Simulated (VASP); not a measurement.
# RbBH4 (F-43m) in VASP: single point with r2SCAN

Aim: the single point of RbBH4 with r2SCAN.

Everything below comes from runs of VASP 6.6.1. Logs are shortened: lines on timing, memory, paths and dates and some standing lists are left out, and cuts for length are marked.

## Step 1: Starting point

It takes space group F-43m (No. 216, cubic). The conventional cell has a = 6.906 Å, b = 6.906 Å, c = 6.906 Å, α = 90.00°, β = 90.00°, γ = 90.00°. Rb (site symmetry -43m) has 12 H at 2.92 Å as nearest neighbours. Around B (site symmetry -43m) lie 4 H at 1.23 Å. H (site symmetry 3m) has 1 B at 1.23 Å as nearest neighbours.

The cell comes from a database or a generator and needn't be the stable form of this composition.

## Step 2: Single point, r2SCAN

POSCAR reads:

```
RbBH4
1.0
    0.0000000000      3.4532400000      3.4532400000
    3.4532400000      0.0000000000      3.4532400000
    3.4532400000      3.4532400000      0.0000000000
Rb B H
1 1 4
Direct
    0.0000000000      0.0000000000      0.0000000000
    0.5000000000      0.5000000000      0.5000000000
    0.6024150000      0.6024150000      0.6024150000
    0.1927540000      0.6024150000      0.6024150000
    0.6024150000      0.6024150000      0.1927540000
    0.6024150000      0.1927540000      0.6024150000
```

INCAR.step1 reads:

```
PREC     = Accurate       # precision mode
ENCUT    = 520            # plane-wave cutoff, eV
ISMEAR   = 0              # smearing method
SIGMA    = 0.01           # smearing width, eV
LREAL    = F              # projectors in reciprocal space
LASPH    = T              # aspherical terms in the spheres
NELM     = 80             # most SCF steps
NBANDS   = 17             # bands
GGA      = PE             # functional
ALGO     = Normal         # electronic algorithm
EDIFF    = 1E-4           # SCF threshold, eV
LWAVE    = T              # write WAVECAR
LCHARG   = F              # write CHGCAR
```

INCAR.step2 reads:

```
PREC     = Accurate       # precision mode
ENCUT    = 520            # plane-wave cutoff, eV
EDIFF    = 1E-7           # SCF threshold, eV
ISMEAR   = 0              # smearing method
SIGMA    = 0.01           # smearing width, eV
LREAL    = F              # projectors in reciprocal space
LASPH    = T              # aspherical terms in the spheres
NELM     = 80             # most SCF steps
ALGO     = Normal         # electronic algorithm
ISIF     = 2              # what is computed and relaxed
LWAVE    = F              # write WAVECAR
LCHARG   = F              # write CHGCAR
METAGGA  = R2SCAN         # meta-GGA
LMIXTAU  = T            
NBANDS   = 17             # bands
ISTART   = 1
```

KPOINTS reads:

```
regular mesh
0
Gamma
  4 4 4
```

Potentials or basis: VASP PAW PBE potentials, release 64 (Rb_sv, B, H).

The run is started by

```sh
> cat potpaw_PBE.64/Rb_sv/POTCAR potpaw_PBE.64/B/POTCAR potpaw_PBE.64/H/POTCAR > POTCAR
> cp INCAR.step1 INCAR
> mpirun -np 1 vasp_std > vasp.out
> cp INCAR.step2 INCAR
> mpirun -np 1 vasp_std > vasp.out
```

OUTCAR:

```text
PREC = Accurate
   ENCUT = 520
   EDIFF = 1E-7
   ISMEAR = 0
   LREAL = F
   LASPH = T
   NELM = 80
   ISIF = 2
   METAGGA = R2SCAN
   ISTART = 1

 ion  position               nearest neighbor table
   1  0.000  0.000  0.000-   5 2.92   6 2.92   4 2.92   5 2.92   4 2.92   6 2.92   3 2.92   3 2.92
                             3 2.92   4 2.92   5 2.92   6 2.92   2 3.45   2 3.45   2 3.45   2 3.45
   2  0.500  0.500  0.500-   3 1.23   4 1.23   5 1.23   6 1.23   1 3.45   1 3.45   1 3.45   1 3.45
                             1 3.45   1 3.45
   3  0.602  0.602  0.602-   2 1.23   1 2.92   1 2.92   1 2.92
   4  0.193  0.602  0.602-   2 1.23   1 2.92   1 2.92   1 2.92
   5  0.602  0.602  0.193-   2 1.23   1 2.92   1 2.92   1 2.92
   6  0.602  0.193  0.602-   2 1.23   1 2.92   1 2.92   1 2.92

  LATTYP: Found a face centered cubic cell.
 ALAT       =     6.9064800000

  Lattice vectors:

 A1 = (   0.0000000000,   3.4532400000,   3.4532400000)
 A2 = (   3.4532400000,   0.0000000000,   3.4532400000)
 A3 = (   3.4532400000,   3.4532400000,   0.0000000000)

Analysis of symmetry for initial positions (statically):
=====================================================================
 Subroutine PRICEL returns:
 Original cell was already a primitive cell.

 Routine SETGRP: Setting up the symmetry group for a
 face centered cubic supercell.

 Subroutine GETGRP returns: Found 24 space group operations
 (whereof 24 operations were pure point group operations)
 out of a pool of 48 trial point group operations.

The static configuration has the point symmetry T_d .

Analysis of symmetry for dynamics (positions and initial velocities):
=====================================================================
 Subroutine PRICEL returns:
 Original cell was already a primitive cell.

 Routine SETGRP: Setting up the symmetry group for a
 face centered cubic supercell.

 Subroutine GETGRP returns: Found 24 space group operations
 (whereof 24 operations were pure point group operations)
 out of a pool of 48 trial point group operations.

The dynamic configuration has the point symmetry T_d .

 Subroutine INISYM returns: Found 24 space group operations
 (whereof 24 operations are pure point group operations),
 and found     1 'primitive' translations

----------------------------------------------------------------------------------------

                                     Primitive cell

  volume of cell :      82.3589

  direct lattice vectors                    reciprocal lattice vectors
     0.000000000  3.453240000  3.453240000    -0.144791558  0.144791558  0.144791558
     3.453240000  0.000000000  3.453240000     0.144791558 -0.144791558  0.144791558
     3.453240000  3.453240000  0.000000000     0.144791558  0.144791558 -0.144791558

  length of vectors
     4.883618842  4.883618842  4.883618842     0.250786335  0.250786335  0.250786335

  position of ions in fractional coordinates (direct lattice)
     0.000000000  0.000000000  0.000000000
     0.500000000  0.500000000  0.500000000
     0.602415000  0.602415000  0.602415000
     0.192754000  0.602415000  0.602415000
     0.602415000  0.602415000  0.192754000
     0.602415000  0.192754000  0.602415000

  ion indices of the primitive-cell ions
   primitive index   ion index
                 1           1
                 2           2
                 3           3
                 4           4
                 5           5
                 6           6

----------------------------------------------------------------------------------------

 KPOINTS: regular mesh

Automatic generation of k-mesh.
 Grid dimensions read from file:
 generate k-points for:    4    4    4

 Generating k-lattice:

  Cartesian coordinates                     Fractional coordinates (reciprocal lattice)
    -0.036197890  0.036197890  0.036197890     0.250000000  0.000000000  0.000000000
     0.036197890 -0.036197890  0.036197890     0.000000000  0.250000000  0.000000000
     0.036197890  0.036197890 -0.036197890     0.000000000  0.000000000  0.250000000

  Length of vectors
     0.062696584  0.062696584  0.062696584

  Shift w.r.t. Gamma in fractional coordinates (k-lattice)
     0.000000000  0.000000000  0.000000000

 Subroutine IBZKPT returns following result:
 ===========================================

 Found      8 irreducible k-points:

 Following reciprocal coordinates:
            Coordinates               Weight
  0.000000  0.000000  0.000000      1.000000
  0.250000  0.000000  0.000000      8.000000
  0.500000  0.000000  0.000000      4.000000
  0.250000  0.250000  0.000000      6.000000
  0.500000  0.250000  0.000000     24.000000
 -0.250000  0.250000  0.000000     12.000000
  0.500000  0.500000  0.000000      3.000000
 -0.250000  0.500000  0.250000      6.000000
   k-points           NKPTS =      8   k-points in BZ     NKDIM =      8   number of bands    NBANDS=     17
   number of dos      NEDOS =    301   number of ions     NIONS =      6
   total plane-waves  NPLWV =  46656
   dimension x,y,z NGX =    36 NGY =   36 NGZ =   36
   dimension x,y,z NGXF=    72 NGYF=   72 NGZF=   72
   ions per type =               1   1   4
   NGX,Y,Z   is equivalent  to a cutoff of  12.25, 12.25, 12.25 a.u.
   NGXF,Y,Z  is equivalent  to a cutoff of  24.51, 24.51, 24.51 a.u.
 SYSTEM =  unknown system
   PREC   = accura    normal or accurate (medium, high low for compatibility)
   ISTART =      1    job   : 0-new  1-cont  2-samecut
   ICHARG =      0    charge: 1-file 2-atom 10-const
   ISPIN  =      1    spin polarized calculation?
   LNONCOLLINEAR =      F non collinear calculations
   LSORBIT =      F    spin-orbit coupling
   LASPH  =      T    aspherical Exc in radial PAW
   ENCUT  =  520.0 eV  38.22 Ry    6.18 a.u.   9.08  9.08  9.08*2*pi/ulx,y,z
   NELM   =     80;   NELMIN=  2; NELMDL=  0     # of ELM steps
   EDIFF  = 0.1E-06   stopping-criterion for ELM
   LREAL  =      F    real-space projection
   EDIFFG = 0.1E-05   stopping-criterion for IOM
   NSW    =      0    number of steps for IOM
   IBRION =     -1    ionic relax: 0-MD 1-quasi-New 2-CG
   NFREE  =      0    steps in history (QN), initial steepest desc. (CG)
   ISIF   =      2    stress and relaxation
   ISYM   =      2    0-nonsym 1-usesym 2-fastsym
   POTIM  = 0.5000    time-step for ionic-motion
   TEBEG  =    0.0;   TEEND  =   0.0 temperature during run
   PSTRESS=    0.0 pullay stress
   NELECT =      16.0000    total number of electrons
   NUPDOWN=      -1.0000    fix difference up-down
   EMIN   =  10.00;   EMAX   =-10.00  energy-range for DOS
   EFERMI =   0.00;   METHOD = LEGACY
   ISMEAR =     0;   SIGMA  =   0.01  broadening in eV -4-tet -1-fermi 0-gaus
   EFERMI_NEDOS =   21; number of points for ismear=-14 and -15
   IALGO  =     38    algorithm
   IMIX   =      4    mixing-type and parameters
     AMIX     =   0.40;   BMIX     =  1.00
     AMIX_MAG =   1.60;   BMIX_MAG =  1.00
  volume/ion in A,a.u.               =      13.73        92.63
  Fermi-wavevector in a.u.,A,eV,Ry     =   0.948152  1.791748 12.231537  0.898993
  Thomas-Fermi vector in A             =   2.076313
   LORBIT       =      0    0 simple, 1 ext, 2 COOP (PROOUT), +10 PAW based schemes
   METAGGA = R2SCAN    functional components
   LHFCALC =     F    Hartree Fock is set to
   AEXX    =    0.0000 exact exchange contribution
   IVDW    =     0    specifies the selected vdW correction
   LEPSILON=     F    determine dielectric tensor
   LRPA    =     F    only Hartree local field effects (RPA)
 non-spin polarized calculation
 Gauss-broadening in eV      SIGMA  =   0.01
  energy-cutoff  :      520.00
  volume of cell :       82.36
 maximum number of plane-waves:      2252
   NGX = 19   NGY = 19   NGZ = 19

 number of electron      15.9999999 magnetization

 Free energy of the ion-electron system (eV)
  ---------------------------------------------------
  ext. energy  EPLUGINS =         0.00000000
  ---------------------------------------------------
  free energy    TOTEN  =       -37.78541939 eV

  energy without entropy =      -37.78541939  energy(sigma->0) =      -37.78541939

 E-fermi :  -3.7243     XC(G=0):  -7.6336

 val. band max:       -3.7961305469   @ k =   0.0000   0.0000   0.0000
 cond. band min:       2.6773526200   @ k =   0.5000   0.5000   0.0000
 fundamental gap:      6.4734831670
 Fermi energy:        -3.7243022033

 k-point     1 :       0.0000    0.0000    0.0000
  band No.  band energies     occupation
      1     -28.1587      2.00000
      2     -11.6848      2.00000
      3     -11.6848      2.00000
      4     -11.6848      2.00000
      5      -9.8207      2.00000
      6      -3.7962      2.00000
[... 9 lines left out ...]
     16      11.7776      0.00000
     17      11.7777      0.00000

 k-point     2 :       0.2500    0.0000    0.0000
  band No.  band energies     occupation
      1     -28.1546      2.00000
      2     -11.9018      2.00000
      3     -11.6902      2.00000
      4     -11.6902      2.00000
      5      -9.4409      2.00000
      6      -4.3409      2.00000
[... 9 lines left out ...]
     16       9.5921      0.00000
     17      10.2430      0.00000

 k-point     3 :       0.5000    0.0000    0.0000
  band No.  band energies     occupation
      1     -28.1504      2.00000
      2     -12.0725      2.00000
      3     -11.6955      2.00000
      4     -11.6955      2.00000
      5      -9.0776      2.00000
      6      -4.8594      2.00000
[... 72 lines left out ...]
 k-point     7 :       0.5000    0.5000    0.0000
  band No.  band energies     occupation
      1     -28.1478      2.00000
      2     -11.8817      2.00000
      3     -11.7597      2.00000
      4     -11.7597      2.00000
      5      -9.4557      2.00000
      6      -4.5386      2.00000
[... 9 lines left out ...]
     16       9.3772      0.00000
     17       9.3772      0.00000

 k-point     8 :      -0.2500    0.5000    0.2500
  band No.  band energies     occupation
      1     -28.1478      2.00000
      2     -11.8367      2.00000
      3     -11.8212      2.00000
      4     -11.8045      2.00000
      5      -9.2898      2.00000
      6      -4.5374      2.00000
[... 9 lines left out ...]
     16       9.1297      0.00000
     17       9.1587      0.00000

------------------------ aborting loop because EDIFF is reached ----------------------------------------

  FORCE on cell =-STRESS in cart. coord.  units (eV):
  Direction    XX          YY          ZZ          XY          YZ          ZX
  --------------------------------------------------------------------------------------
  -------------------------------------------------------------------------------------
  Total        0.0481523      0.0481523      0.0481523      0.0000000     -0.0000000      0.0000000
  in kB        0.9367354      0.9367354      0.9367354      0.0000000     -0.0000000      0.0000000
  external PRESSURE =       0.9367354 kB  Pullay stress =       0.0000000 kB

 VOLUME and BASIS-vectors are now :
 -----------------------------------------------------------------------------
  energy-cutoff  :      520.00
  volume of cell :       82.36
      direct lattice vectors                 reciprocal lattice vectors
     0.000000000  3.453240000  3.453240000    -0.144791558  0.144791558  0.144791558
     3.453240000  0.000000000  3.453240000     0.144791558 -0.144791558  0.144791558
     3.453240000  3.453240000  0.000000000     0.144791558  0.144791558 -0.144791558

 POSITION                                       TOTAL-FORCE (eV/Angst)
 -----------------------------------------------------------------------------------
      0.00000      0.00000      0.00000        -0.000000     -0.000000     -0.000000
      3.45324      3.45324      3.45324        -0.000000     -0.000000     -0.000000
      4.16057      4.16057      4.16057         0.001592      0.001592      0.001592
      4.16057      2.74591      2.74591         0.001592     -0.001592     -0.001592
      2.74591      2.74591      4.16057        -0.001592     -0.001592      0.001592
      2.74591      4.16057      2.74591        -0.001592      0.001592     -0.001592
 -----------------------------------------------------------------------------------
    total drift:                                0.000382      0.000382      0.000381

  FREE ENERGIE OF THE ION-ELECTRON SYSTEM (eV)
  ---------------------------------------------------
  free  energy   TOTEN  =       -37.7854193930 eV

  energy  without entropy=      -37.7854193930  energy(sigma->0) =      -37.78541939
```

It took 29 s on 1 thread of Intel Xeon 6975P-C (Granite Rapids), shared host; peak memory 0.22 GiB.

What came out:

```yaml
Free_energy: -37.7854 eV
Pressure: 0.1 GPa
Band_gap_on_the_k_mesh: 6.47 eV, indirect (least direct gap 6.58 eV)
```

Forces in eV/Å, atoms in the order of the input:
```
Rb   0.000  0.000  0.000
B    0.000  0.000  0.000
H    0.002  0.002  0.002
H    0.002 -0.002 -0.002
H   -0.002 -0.002  0.002
H   -0.002  0.002 -0.002
```

Levels at points of the mesh, in eV from the valence-band top:
| k point | band 5 | band 6 | band 7 | band 8 | band 9 | band 10 | band 11 | band 12 |
| --- | --- | --- | --- | --- | --- | --- | --- | --- |
| (0.00, 0.00, 0.00) | -6.02 | 0.00 | 0.00 | 0.00 | 6.91 | 8.23 | 8.23 | 8.23 |
| (0.50, 0.00, 0.00) | -5.28 | -1.06 | -0.24 | -0.24 | 7.76 | 9.11 | 10.45 | 10.45 |
| (0.50, 0.50, 0.00) | -5.66 | -0.74 | -0.11 | -0.11 | 6.47 | 9.25 | 10.48 | 11.20 |

Caveat: the PAW data sets were made with another functional, which shifts forces and pressure a little. A k mesh can miss the band edges.
